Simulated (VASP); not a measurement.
# KNi under several levels and settings, part 5 of 5

Several runs on KNi, each with its own level, job or cell. The cell is invented: other elements were put on sites of a known structure type. It may not be a known or stable phase. Left out of this account: 1 further run (self-consistent run: it ended without a result to show).

VASP 6.6.1, plane waves and PAW; the level of theory is named at each step.

Still holding for the runs below: The cell holds one magnetic atom, so no antiferromagnetic order fits into it. The k-mesh is coarse for a metal.

So far, pressure (GPa): step 2 (relaxation of the start cell) 0.00649; step 3 (second relaxation) -0.00470; step 4 (reference run) -0.00975.

### 8. Full relaxation (PBE, through ASE)

This step: PBE, spin-polarised from a ferromagnetic start (one magnetic atom a cell); plane waves and PAW (K_sv, Ni); invented cell (VASP 6.6.1).

The start need not lie at this functional's minimum. ISIF = 3 frees volume, shape and positions, and EDIFFG sets the threshold on forces and stress at which the search stops.

run.py

```python
import numpy as np
from ase.calculators.vasp import Vasp
from ase.io import read

atoms = read('KNi.cif')

calc = Vasp(
    xc='pbe',
    pp='PBE',
    prec='Accurate',
    encut=400,
    ediff=1e-06,
    nelm=100,
    ismear=2,
    sigma=0.2,
    lreal=False,
    algo='Normal',
    ispin=2,
    lmaxmix=4,
    lorbit=11,
    lwave=False,
    lcharg=False,
    ibrion=2,
    nsw=60,
    isif=3,
    ediffg=-0.01,
    pp_version='64',
    setups={'K': '_sv', 'Ni': ''},
    kpts=(7, 7, 5),
    gamma=True,
    txt='vasp.out',
    magmom=[0.0, -0.47],
)
atoms.calc = calc

print("energy (eV):", round(atoms.get_potential_energy(), 6))
print("Fermi level (eV):", round(calc.get_fermi_level(), 4))
print("forces (eV/A):")
print(np.round(atoms.get_forces(), 4))
print("stress (GPa, Voigt, tension positive):", np.round(atoms.get_stress() * 160.21766, 3))
print("magnetic moment (muB):", round(atoms.get_magnetic_moment(), 3))
print("cell (A, degrees):", np.round(atoms.cell.cellpar(), 4))
print("volume (A^3):", round(atoms.get_volume(), 4))
print("positions:")
print(np.round(atoms.get_scaled_positions(), 5))
```

KNi.cif

```cif
data_KNi
_cell_length_a 3.02999189
_cell_length_b 3.02999189
_cell_length_c 4.94023007
_cell_angle_alpha 90.00000000
_cell_angle_beta 90.00000000
_cell_angle_gamma 90.09948465
_space_group_name_H-M_alt 'P1'
_space_group_name_Hall 'P 1'
_space_group_IT_number 1
loop_
_space_group_symop_operation_xyz
'x,y,z'
loop_
_atom_site_label
_atom_site_type_symbol
_atom_site_symmetry_multiplicity
_atom_site_Wyckoff_symbol
_atom_site_fract_x
_atom_site_fract_y
_atom_site_fract_z
_atom_site_occupancy
K1 K 1 a 0.5000000000 0.5000000000 0.5000000000 1
Ni1 Ni 1 a 0.0000000000 0.0000000000 0.0000000000 1
```

The projector-augmented-wave data sets are K_sv and Ni (PBE family, release 64).

Run with:

```console
$ export ASE_VASP_COMMAND="mpirun -np 1 vasp_std"
$ python run.py
```

The log of the run:

```text
energy (eV): -4.55491
Fermi level (eV): 2.9344
forces (eV/A):
[[-0.  0.  0.]
 [ 0.  0.  0.]]
stress (GPa, Voigt, tension positive): [ 0.021  0.021 -0.056 -0.    -0.    -0.007]
magnetic moment (muB): -0.138
cell (A, degrees): [ 3.0266  3.0266  4.928  90.     90.     90.0551]
volume (A^3): 45.1424
positions:
[[0.5 0.5 0.5]
 [0.  0.  0. ]]
```

Wall time 74 s (1 MPI rank of AMD EPYC 7R43, shared host); peak memory 0.13 GiB.

The INCAR that ASE wrote:

```
ENCUT = 400.000000
SIGMA = 0.200000
EDIFF = 1.00e-06
EDIFFG = -1.00e-02
ALGO = Normal
GGA = PE
PREC = Accurate
IBRION = 2
ISIF = 3
ISMEAR = 2
ISPIN = 2
LMAXMIX = 4
LORBIT = 11
NELM = 100
NSW = 60
MAGMOM = 1*0.0000 1*-0.4700
LCHARG = .FALSE.
LWAVE = .FALSE.
LREAL = .FALSE.
```

ASE turned this into the KPOINTS:

```
KPOINTS created by Atomic Simulation Environment
0
Gamma
7 7 5
0 0 0
```

VASP's own log, vasp.out:

```text
[... set-up lines as in an earlier step ...]
 entering main loop
       N       E                     dE             d eps       ncg     rms          rms(c)
DAV:   1     0.110915802676E+03    0.11092E+03   -0.75084E+03  2504   0.118E+03
DAV:   2     0.184868125261E+01   -0.10907E+03   -0.10429E+03  2605   0.306E+02
DAV:   3    -0.465439643353E+01   -0.65031E+01   -0.63958E+01  4304   0.769E+01
DAV:   4    -0.491652305440E+01   -0.26213E+00   -0.26150E+00  3462   0.967E+00
DAV:   5    -0.492047216213E+01   -0.39491E-02   -0.39487E-02  3749   0.134E+00    0.947E+00
DAV:   6    -0.613959643577E+01   -0.12191E+01   -0.10475E+01  2501   0.445E+01    0.120E+01
DAV:   7    -0.456325927906E+01    0.15763E+01   -0.60388E+00  2716   0.305E+01    0.330E+00
DAV:   8    -0.457768487455E+01   -0.14426E-01   -0.35510E-01  3452   0.495E+00    0.320E+00
DAV:   9    -0.454944418342E+01    0.28241E-01   -0.10601E-01  3050   0.413E+00    0.824E-01
DAV:  10    -0.455068159803E+01   -0.12374E-02   -0.11613E-02  3588   0.139E+00    0.291E-01
DAV:  11    -0.455161554548E+01   -0.93395E-03   -0.13021E-03  3256   0.418E-01    0.219E-01
DAV:  12    -0.455210342167E+01   -0.48788E-03   -0.69628E-04  3111   0.309E-01    0.702E-02
DAV:  13    -0.455218509945E+01   -0.81678E-04   -0.14653E-04  3269   0.149E-01    0.535E-02
DAV:  14    -0.455219826578E+01   -0.13166E-04   -0.62966E-05  2910   0.914E-02    0.235E-02
DAV:  15    -0.455220240567E+01   -0.41399E-05   -0.10868E-05  3209   0.396E-02    0.807E-03
DAV:  16    -0.455220331106E+01   -0.90539E-06   -0.82178E-07  1508   0.114E-02
   1 F= -.45522033E+01 E0= -.45548475E+01  d E =-.455220E+01  mag=    -0.1383
 curvature:   0.00 expect dE= 0.000E+00 dE for cont linesearch  0.000E+00
 trial: gam= 0.00000 g(F)=  0.170E-59 g(S)=  0.231E-04 ort = 0.000E+00 (trialstep = 0.100E+01)
 search vector abs. value=  0.231E-04
 bond charge predicted
       N       E                     dE             d eps       ncg     rms          rms(c)
DAV:   1    -0.455287639840E+01   -0.67399E-03   -0.67484E-03  2516   0.122E+00    0.268E-01
DAV:   2    -0.455609533486E+01   -0.32189E-02   -0.21589E-02  2646   0.194E+00    0.704E-01
DAV:   3    -0.455222394594E+01    0.38714E-02   -0.11412E-02  2666   0.142E+00    0.354E-02
DAV:   4    -0.455224156700E+01   -0.17621E-04   -0.33141E-04  3249   0.135E-01    0.487E-02
DAV:   5    -0.455223703302E+01    0.45340E-05   -0.33968E-05  3412   0.640E-02    0.180E-02
DAV:   6    -0.455223817374E+01   -0.11407E-05   -0.32963E-06  2663   0.140E-02    0.525E-03
DAV:   7    -0.455223862560E+01   -0.45186E-06   -0.10174E-06  2030   0.112E-02
   2 F= -.45522386E+01 E0= -.45548819E+01  d E =-.353145E-04  mag=    -0.1381
 ZBRENT: can't locate minimum, use default step
 trial-energy change:   -0.000035  1 .order   -0.000033   -0.000023   -0.000042
 step:   4.0000(harm=  4.0000)  dis= 0.00000  next Energy=    -4.552451 (dE=-0.248E-03)
 bond charge predicted
       N       E                     dE             d eps       ncg     rms          rms(c)
DAV:   1    -0.455803649892E+01   -0.57983E-02   -0.60602E-02  2516   0.366E+00    0.809E-01
DAV:   2    -0.458664938838E+01   -0.28613E-01   -0.19655E-01  2646   0.588E+00    0.206E+00
DAV:   3    -0.455216769367E+01    0.34482E-01   -0.10161E-01  2661   0.425E+00    0.101E-01
DAV:   4    -0.455231633385E+01   -0.14864E-03   -0.32871E-03  3409   0.433E-01    0.151E-01
DAV:   5    -0.455226254815E+01    0.53786E-04   -0.33352E-04  3259   0.212E-01    0.451E-02
DAV:   6    -0.455226785974E+01   -0.53116E-05   -0.34591E-05  4534   0.402E-02    0.152E-02
DAV:   7    -0.455226929656E+01   -0.14368E-05   -0.68327E-06  4141   0.280E-02    0.827E-03
DAV:   8    -0.455227065522E+01   -0.13587E-05   -0.89388E-07  2343   0.907E-03    0.254E-03
DAV:   9    -0.455227093588E+01   -0.28066E-06   -0.32152E-07  1253   0.518E-03
   3 F= -.45522709E+01 E0= -.45549103E+01  d E =-.676248E-04  mag=    -0.1375
 curvature:  -2.75 expect dE=-0.220E-04 dE for cont linesearch -0.441E-05
 trial: gam= 0.00000 g(F)=  0.223E-59 g(S)=  0.803E-05 ort =-0.609E-05 (trialstep = 0.160E+01)
 search vector abs. value=  0.803E-05
 reached required accuracy - stopping structural energy minimisation
```

Parts of OUTCAR (step 8):

```text
   k-points           NKPTS =     48   k-points in BZ     NKDIM =     48   number of bands    NBANDS=     13

   NELECT =      19.0000    total number of electrons

 E-fermi :   2.9344

 spin component 1
 k-point     1 :       0.0000    0.0000    0.0000
  band No.  band energies     occupation
    ...
      5      -1.3870      1.00000
      6       1.8323      1.00000
      7       1.8822      1.00000
      8       2.7512      1.05099
      9       2.7516      1.05091
     10       2.9863      0.23978
     11       5.5629      0.00000
     12       5.6670      0.00000
     13       6.9465      0.00000

 k-point     2 :       0.1429   -0.0000    0.0000
  band No.  band energies     occupation
    ...
      6       1.9233      1.00000
      7       1.9993      1.00000
      8       2.6261      1.00807
      9       2.7668      1.04591
     10       2.9211      0.57012
     11       5.5078      0.00000
     12       6.0059      0.00000
     13       7.2662      0.00000

  Total       -0.0059665     -0.0059592      0.0159006      0.0021068      0.0000000      0.0000000
  in kB       -0.2117615     -0.2115019      0.5643384      0.0747732      0.0000000      0.0000000
  external PRESSURE =       0.0470250 kB  Pullay stress =       0.0000000 kB

 POSITION                                       TOTAL-FORCE (eV/Angst)
 -----------------------------------------------------------------------------------
      1.51126      1.51389      2.46401        -0.000000      0.000000      0.000000
     -0.00408      3.02660      0.00000         0.000000      0.000000      0.000000
 -----------------------------------------------------------------------------------
    total drift:                               -0.000000      0.000000      0.000000

  FREE ENERGIE OF THE ION-ELECTRON SYSTEM (eV)
  ---------------------------------------------------
  free  energy   TOTEN  =        -4.5522709359 eV

  energy  without entropy=       -4.5628284366  energy(sigma->0) =       -4.55491031

 magnetization (x)
# of ion       s       p       d       tot
------------------------------------------
    1        0.001   0.001   0.003   0.006
    2        0.007   0.003  -0.191  -0.181
--------------------------------------------------
tot          0.008   0.005  -0.187  -0.175

[... 5 parts as in an earlier step ...]

[... 17 further parts left out ...]
```

CONTCAR:

```
K  Ni
   1.00000000000000
     3.0266062596871990    0.0011710903271700    0.0000000000000000
    -0.0040841102625035    3.0266037306977687    0.0000000000000000
     0.0000000000000000    0.0000000000000000    4.9280233763008123
  K               Ni
     1     1
Direct
     0.5000000000000000    0.5000000000000000    0.5000000000000000
     0.0000000000000000    1.0000000000000000    0.0000000000000000
```

Relaxation path:

| step | energy less that of the first step (eV) | largest force (eV/Å) | pressure (GPa) | volume (Å³) |
| --- | --- | --- | --- | --- |
| 1 | 0.0000 | 0.0000 | -0.06 | 45.36 |
| 2 | 0.0000 | 0.0000 | -0.12 | 45.30 |
| 3 | -0.0001 | 0.0000 | 0.00 | 45.14 |

| cell as run | before | after | change |
| --- | --- | --- | --- |
| a (Å) | 3.030 | 3.027 | -0.1 % |
| b (Å) | 3.030 | 3.027 | -0.1 % |
| c (Å) | 4.940 | 4.928 | -0.2 % |
| γ (°) | 90.10 | 90.06 | -0.0 % |
| volume (Å³/atom) | 22.68 | 22.57 | -0.5 % |

The relaxed structure:

```cif
data_structure
_symmetry_space_group_name_H-M 'P 1'
_symmetry_Int_Tables_number 1
_cell_length_a 3.0266
_cell_length_b 3.0266
_cell_length_c 4.9280
_cell_angle_alpha 90.000
_cell_angle_beta 90.000
_cell_angle_gamma 90.055
_cell_volume 45.14
loop_
_atom_site_label
_atom_site_type_symbol
_atom_site_fract_x
_atom_site_fract_y
_atom_site_fract_z
_atom_site_occupancy
K1 K 0.50000 0.50000 0.50000 1
Ni2 Ni 0.00000 0.00000 0.00000 1
```

Numbers from this step:

```
bands                                             : 13
free energy (TOTEN)                               : -4.552 eV
energy at zero smearing                           : -4.555 eV
Fermi energy                                      : 2.934 eV
pressure                                          : 0.004703 GPa
moment of the cell, from the last line of the log : -0.1375 μB
SCF cycles over all ionic steps                   : 32
```

Spin moment in the PAW sphere by atom:

| atom | spin moment in the PAW sphere (μB) |
| --- | --- |
| K1 | 0.006 |
| Ni2 | -0.181 |

It ends with forces that vanish by symmetry and a pressure of 0.00 GPa.

### 9. Results

- pressure (PBE, 7×7×5 mesh, ferromagnetic start): -0.00975 GPa
- moment of the cell (PBE, 7×7×5 mesh, ferromagnetic start): 0.139 μB
- largest site moment (PBE, 7×7×5 mesh, ferromagnetic start): 0.175 μB on Ni2
- relaxed volume (PBE, 7×7×5 mesh, ferromagnetic start): 22.57 Å³/atom
- relaxed conventional cell a, b, c (PBE, 7×7×5 mesh, ferromagnetic start): 3.027, 3.027, 4.928 Å
- space group after relaxing, within 0.02 Å (lengths above averaged to it): P4/mmm (No. 123)

**Reading.** Relaxation of the start cell: Of the spin moment in the PAW sphere by atom, the largest in size is 0.481 μB, on Ni2. Second relaxation: The cell shrank by 1.2 % in volume. Second relaxation: Of the spin moment in the PAW sphere by atom, the largest in size is 0.175 μB, on Ni2. Full relaxation (PBE, through ASE): The cell shrank by 0.5 % in volume. Full relaxation (PBE, through ASE): Of the spin moment in the PAW sphere by atom, the largest in size is -0.181 μB, on Ni2. The k-sampling is coarse for a metal, so the Fermi level, moments, pressures and the shape of the cell carry errors. Only the typed magnetic starts were tried, so the magnetic ground state may differ and with it the other results. No search among competing phases was made. All values are for a static lattice at zero temperature.

[Lines on the potential files, build, host, timing and source positions are cut from VASP's logs without a mark.]

[Logs are printed without paths, hosts, clocks, repeated set-up lines and the standing remarks that a program may print on its own settings, such as how far it seeks lower states.]

[Hosts, paths, dates, database ids (printed as entryN), source tags and the programs' standing remarks are cut or masked in the printed files.]

[A measured line is paired with the nearest computed mode of its activity, which favours agreement.]

[In band tables of VASP the shares of atoms and orbitals are scaled to a sum of 1 inside the atoms' spheres.]
